## The a and b axes of NiSi

Two PBE relaxations of orthorhombic NiSi agree on the cell volume to 0.1 % and disagree on the cell. One makes a too long and b too short; the other does the reverse. They differ in k mesh and cutoff, not in functional, and between them a moves by 0.117 Å and b by 0.118 Å. The measured values are far closer together:

| quantity | paper | description | value | conditions | method and sample |
| --- | --- | --- | --- | --- | --- |
| lattice constant a (Pnma, standard setting) (Å) | [1] | a, Pnma setting | 5.186 | – | powder XRD, Rietveld refinement; polycrystalline, solid-state reaction at 970 C |
|  | [1], nominal | literature experimental lattice parameter a of Pnma NiSi | 5.1818 | – | earlier experiment, quoted in Table 1 caption and used as fixed cell in calculations |
|  | [2] | a, Pnma setting | 5.178 | – | powder XRD, Rietveld refinement; slow-cooled melt-grown crystal, powder pattern |
| lattice constant b (Pnma, standard setting) (Å) | [1] | b, Pnma setting | 3.331 | – | powder XRD, Rietveld refinement; polycrystalline, solid-state reaction at 970 C |
|  | [1], nominal | literature experimental lattice parameter b of Pnma NiSi | 3.334 | – | earlier experiment, quoted in Table 1 caption and used as fixed cell in calculations |
|  | [2] | b, Pnma setting | 3.331 | – | powder XRD, Rietveld refinement; slow-cooled melt-grown crystal, powder pattern |

The two refined cells share b to the last printed digit and differ by 0.008 Å in a. They are not fully independent: the papers have an author in common, and both refined powder patterns with the same program. The samples do differ. That of [1] was sintered at 970 °C from 99.9 % powders; that of [2] was cooled slowly from 1050 °C, starting from purer elements. The third cell is an earlier experimental one that [1] adopted for its calculations.

A uniform error of scale does not explain the difference in a, since it would also have moved b by about 0.005 Å, and a warmer specimen would have had to be warmer by several tens of kelvin. Composition remains possible: [1] points out that off-stoichiometric material may contain Ni₃Si₂ or NiSi₂. But both mixtures were nominally 1:1, and both patterns were indexed as NiSi alone. The difference may also be no more than the ordinary uncertainty of two laboratory powder refinements, so its cause is left open.

The c axis would be a useful third witness, but it is not tabled because [2] prints 5.1624 Å against 5.625 Å in [1]. A dropped or added digit is the likely reason, though that is conjecture.

The papers disagree more seriously about magnetism. [1] finds no magnetic order down to 0.48 K, and its spin-polarized PBE calculations converge to zero moment. [2] reports antiferromagnetism up to at least 700 K, supported by its self-interaction-corrected calculations. It explains the earlier lack of evidence by the use of powder samples, which often average out finer details, and by plain LDA calculations, which yield no magnetic ground state. Whatever the resolution, the measured a and b hardly register it.

The fair target for a static crystal is not the measured cell itself. As recalled, NiSi expands by roughly 40 millionths per kelvin along a and 30 along c, and shrinks by about 40 along b, but these are averages over several hundred kelvin above room temperature; at and below it the growth of a and c is much weaker and the shrinkage of b is small. We take both patterns to be from near room temperature; [1] does call its X-ray work high-temperature, but in contrast to neutron scans made in the cold. Carried unchanged down to absolute zero, those coefficients would shorten a by some 0.06 Å and lengthen b by some 0.04 Å. Since the expansion is weaker at room temperature and dies out in the cold, we take 0.04 Å and 0.02 Å as generous limits, a judgement rather than a calculation. With a further 0.1 to 0.3 % taken off for zero-point motion, a usual figure, static a lies a few hundredths of an ångström below the measured one, about 0.05 Å at most. Static b lies close to the measured one, at most some 0.02 Å above it, with a zero-point part of uncertain sign. These are rough allowances, too loose to rank functionals.

The calculations, made with VASP, were planned as a bracket: LDA usually gives cells that are too small, PBE slightly large ones, and r2SCAN was expected to fall between. The coarse PBE run shows what a cheap setting does. PBEsol and PBE+D3(BJ) relaxations were planned but did not finish in time.

| quantity | measured range | PBE, coarse k mesh, 300 eV: value, place | LDA: value, place | PBE: value, place | r2SCAN: value, place |
| --- | --- | --- | --- | --- | --- |
| lattice constant a (Pnma, standard setting) (Å) | 5.178 to 5.186 | 5.265, +0.079 (+1.5 %) | 5.046, −0.132 (−2.6 %) | 5.148, −0.030 (−0.6 %) | 5.093, −0.085 (−1.6 %) |
| lattice constant b (Pnma, standard setting) (Å) | 3.331 | 3.264, −0.067 (−2.0 %) | 3.338, +0.007 (+0.2 %) | 3.382, +0.051 (+1.5 %) | 3.354, +0.023 (+0.7 %) |

Range: measured and cited values, without nominal or rough ones where firmer ones exist. Place: inside the range, or computed less its nearer end; for a wide or divided range, computed less its lower / upper end.

Settings of the self-consistent runs (cutoff, k mesh or basis, occupations): PBE, coarse k mesh, 300 eV: 300 eV, 4×6×4, methfessel-paxton 0.1 eV; LDA / PBE / r2SCAN: 600 eV, 8×12×8, methfessel-paxton 0.1 eV.

In a, every level misses by more than the experimental spread. The three finer runs share a pattern: a too short, b too long. Thermal expansion has the right sign for both. The rough allowance can be as large as PBE's whole miss in a, so even the sign of that miss is open, but it covers less than half of PBE's miss in b. For r2SCAN it approaches the miss in b only at its upper limit and stays smaller than the miss in a.

LDA's near-hit in b is no success. Its a is 2.6 % short, its c is equally short of the value in [1], and its volume is 4.7 % below that of the measured start cell. Against the roughly estimated static b it could be slightly short or slightly long. On the same volume scale r2SCAN lies at −1.7 % and PBE at +1 %.

Along c, PBE is 0.2 % below [1] and r2SCAN 1.0 % below; the thermal allowance reduces r2SCAN's deficit and turns PBE's into a small excess. The coarse PBE run is 1.0 % too long in c, and the allowance worsens its error in a and c and cannot close its gap in b.

The LDA input below shows the finer settings. `ISIF = 3` frees both cell and atoms, and no spin polarization is requested, so a moment of the kind claimed in [2] could not appear.

Input:

```
=== INCAR ===
PREC     = Accurate       # precision mode
ENCUT    = 600            # plane-wave cutoff, eV
EDIFF    = 1E-6           # SCF threshold, eV
ISMEAR   = 1              # smearing method
SIGMA    = 0.1            # smearing width, eV
LREAL    = False          # projectors in reciprocal space
LASPH    = True           # aspherical terms in the spheres
NELM     = 80             # most SCF steps
ALGO     = Normal         # electronic algorithm
ISIF     = 3              # what is computed and relaxed
LWAVE    = False          # write WAVECAR
LCHARG   = False          # write CHGCAR
IBRION   = 2              # ionic algorithm
NSW      = 90             # ionic steps
EDIFFG   = -0.01          # ionic threshold
KPAR     = 4
=== KPOINTS ===
regular mesh
0
Gamma
  8 12 8
=== POSCAR ===
SiNi
1.0
    5.1731000000      0.0000000000      0.0000000000
    0.0000000000      3.3381000000      0.0000000000
    0.0000000000      0.0000000000      5.6049000000
Si Ni
4 4
Direct
    0.3212800000      0.7500000000      0.0825000000
    0.1787200000      0.2500000000      0.5825000000
    0.8212800000      0.7500000000      0.4175000000
    0.6787200000      0.2500000000      0.9175000000
    0.0077900000      0.2500000000      0.1875200000
    0.4922100000      0.7500000000      0.6875200000
    0.5077900000      0.2500000000      0.3124800000
    0.9922100000      0.7500000000      0.8124800000
=== PAW datasets ===
Si Ni (LDA set)
```

Command:

```
mpirun -np 4 vasp_std > vasp.out
```

What it prints ([...] marks what is left out):

```
--- OSZICAR ---
   1 F= -.54932883E+02 E0= -.54932365E+02  d E =-.549329E+02
   2 F= -.54907347E+02 E0= -.54906992E+02  d E =0.255353E-01
   3 F= -.55061627E+02 E0= -.55061153E+02  d E =-.128744E+00
[...]
  14 F= -.55073113E+02 E0= -.55073495E+02  d E =-.470579E-03
  15 F= -.55073123E+02 E0= -.55073507E+02  d E =-.480078E-03
  16 F= -.55073140E+02 E0= -.55073529E+02  d E =-.169469E-04
--- OUTCAR ---
 The point group associated with its full space group is D_2h.
 Subroutine INISYM returns: Found  8 space group operations
 Found    175 irreducible k-points:
[...]
  in kB        1.1691377      0.8740239      0.7279283      0.0000000      0.0000000      0.0000000
  external PRESSURE =       0.9236967 kB  Pullay stress =       0.0000000 kB
[...]
 VOLUME and BASIS-vectors are now :
  energy-cutoff  :      600.00
  volume of cell :       92.21
      direct lattice vectors                 reciprocal lattice vectors
     5.044403150 -0.000000000  0.000000000     0.198239508  0.000000000  0.000000000
    -0.000000000  3.337792710  0.000000000     0.000000000  0.299599192  0.000000000
     0.000000000  0.000000000  5.476710530     0.000000000  0.000000000  0.182591356
[...]
 POSITION                                       TOTAL-FORCE (eV/Angst)
      1.61428      2.50334      0.47839         0.001009     -0.000000      0.001335
      0.90792      0.83445      3.21675        -0.001009      0.000000      0.001335
      4.13648      2.50334      2.25996         0.001009     -0.000000     -0.001335
      3.43012      0.83445      4.99832        -0.001009      0.000000     -0.001335
      0.04680      0.83445      1.02865         0.006857     -0.000000     -0.001791
      2.47540      2.50334      3.76700        -0.006857      0.000000     -0.001791
      2.56900      0.83445      1.70971         0.006857     -0.000000      0.001791
      4.99760      2.50334      4.44806        -0.006857      0.000000      0.001791
[...]
  FREE ENERGIE OF THE ION-ELECTRON SYSTEM (eV)
  free  energy   TOTEN  =       -55.0731397341 eV
  energy  without entropy=      -55.0743082101  energy(sigma->0) =      -55.07352923
[...]
 reached required accuracy - stopping structural energy minimisation
[...]
```

It took 21 min of wall time (67 min of CPU time) on 4 MPI ranks of Intel Xeon Platinum 8488C (Sapphire Rapids), shared host; peak memory 0.61 GiB.

The relaxed axes stand under "direct lattice vectors", and the force criterion was met after 16 ionic steps. A pressure of 0.92 kB remained, so the cell was relaxed again from there; a grew by only 0.001 Å, to the tabled value. Single runs behind the table took from 81 s to 5.5 h of CPU time.

The setting that mattered most is probably the k mesh. Mesh and cutoff were changed together, so the numbers alone do not separate them. But too low a cutoff acts mainly like a uniform pressure and should show in the volume, which barely moved. Too few k points in a metal can misjudge the stress along each axis separately, and that fits an exchange of a for b. A 4×6×4 mesh at 600 eV would test this. Because the change far exceeds the experimental spread, convergence at 8×12×8 must itself count as untested here; a still denser mesh would show how much of the remaining errors in shape comes from the mesh. What is left could still come from the functionals, from the rough thermal allowance or, if [2] is right, from the magnetic order that all these runs leave out.

Papers:

[1] "Metallic Nickel Silicides: Experiments and Theory for NiSi and First Principles Calculations for Other Phases" (2016, arXiv:1602.05840)  
[2] "NiSi: New venue for antiferromagnetic spintronics" (2023, arXiv:2303.11387)
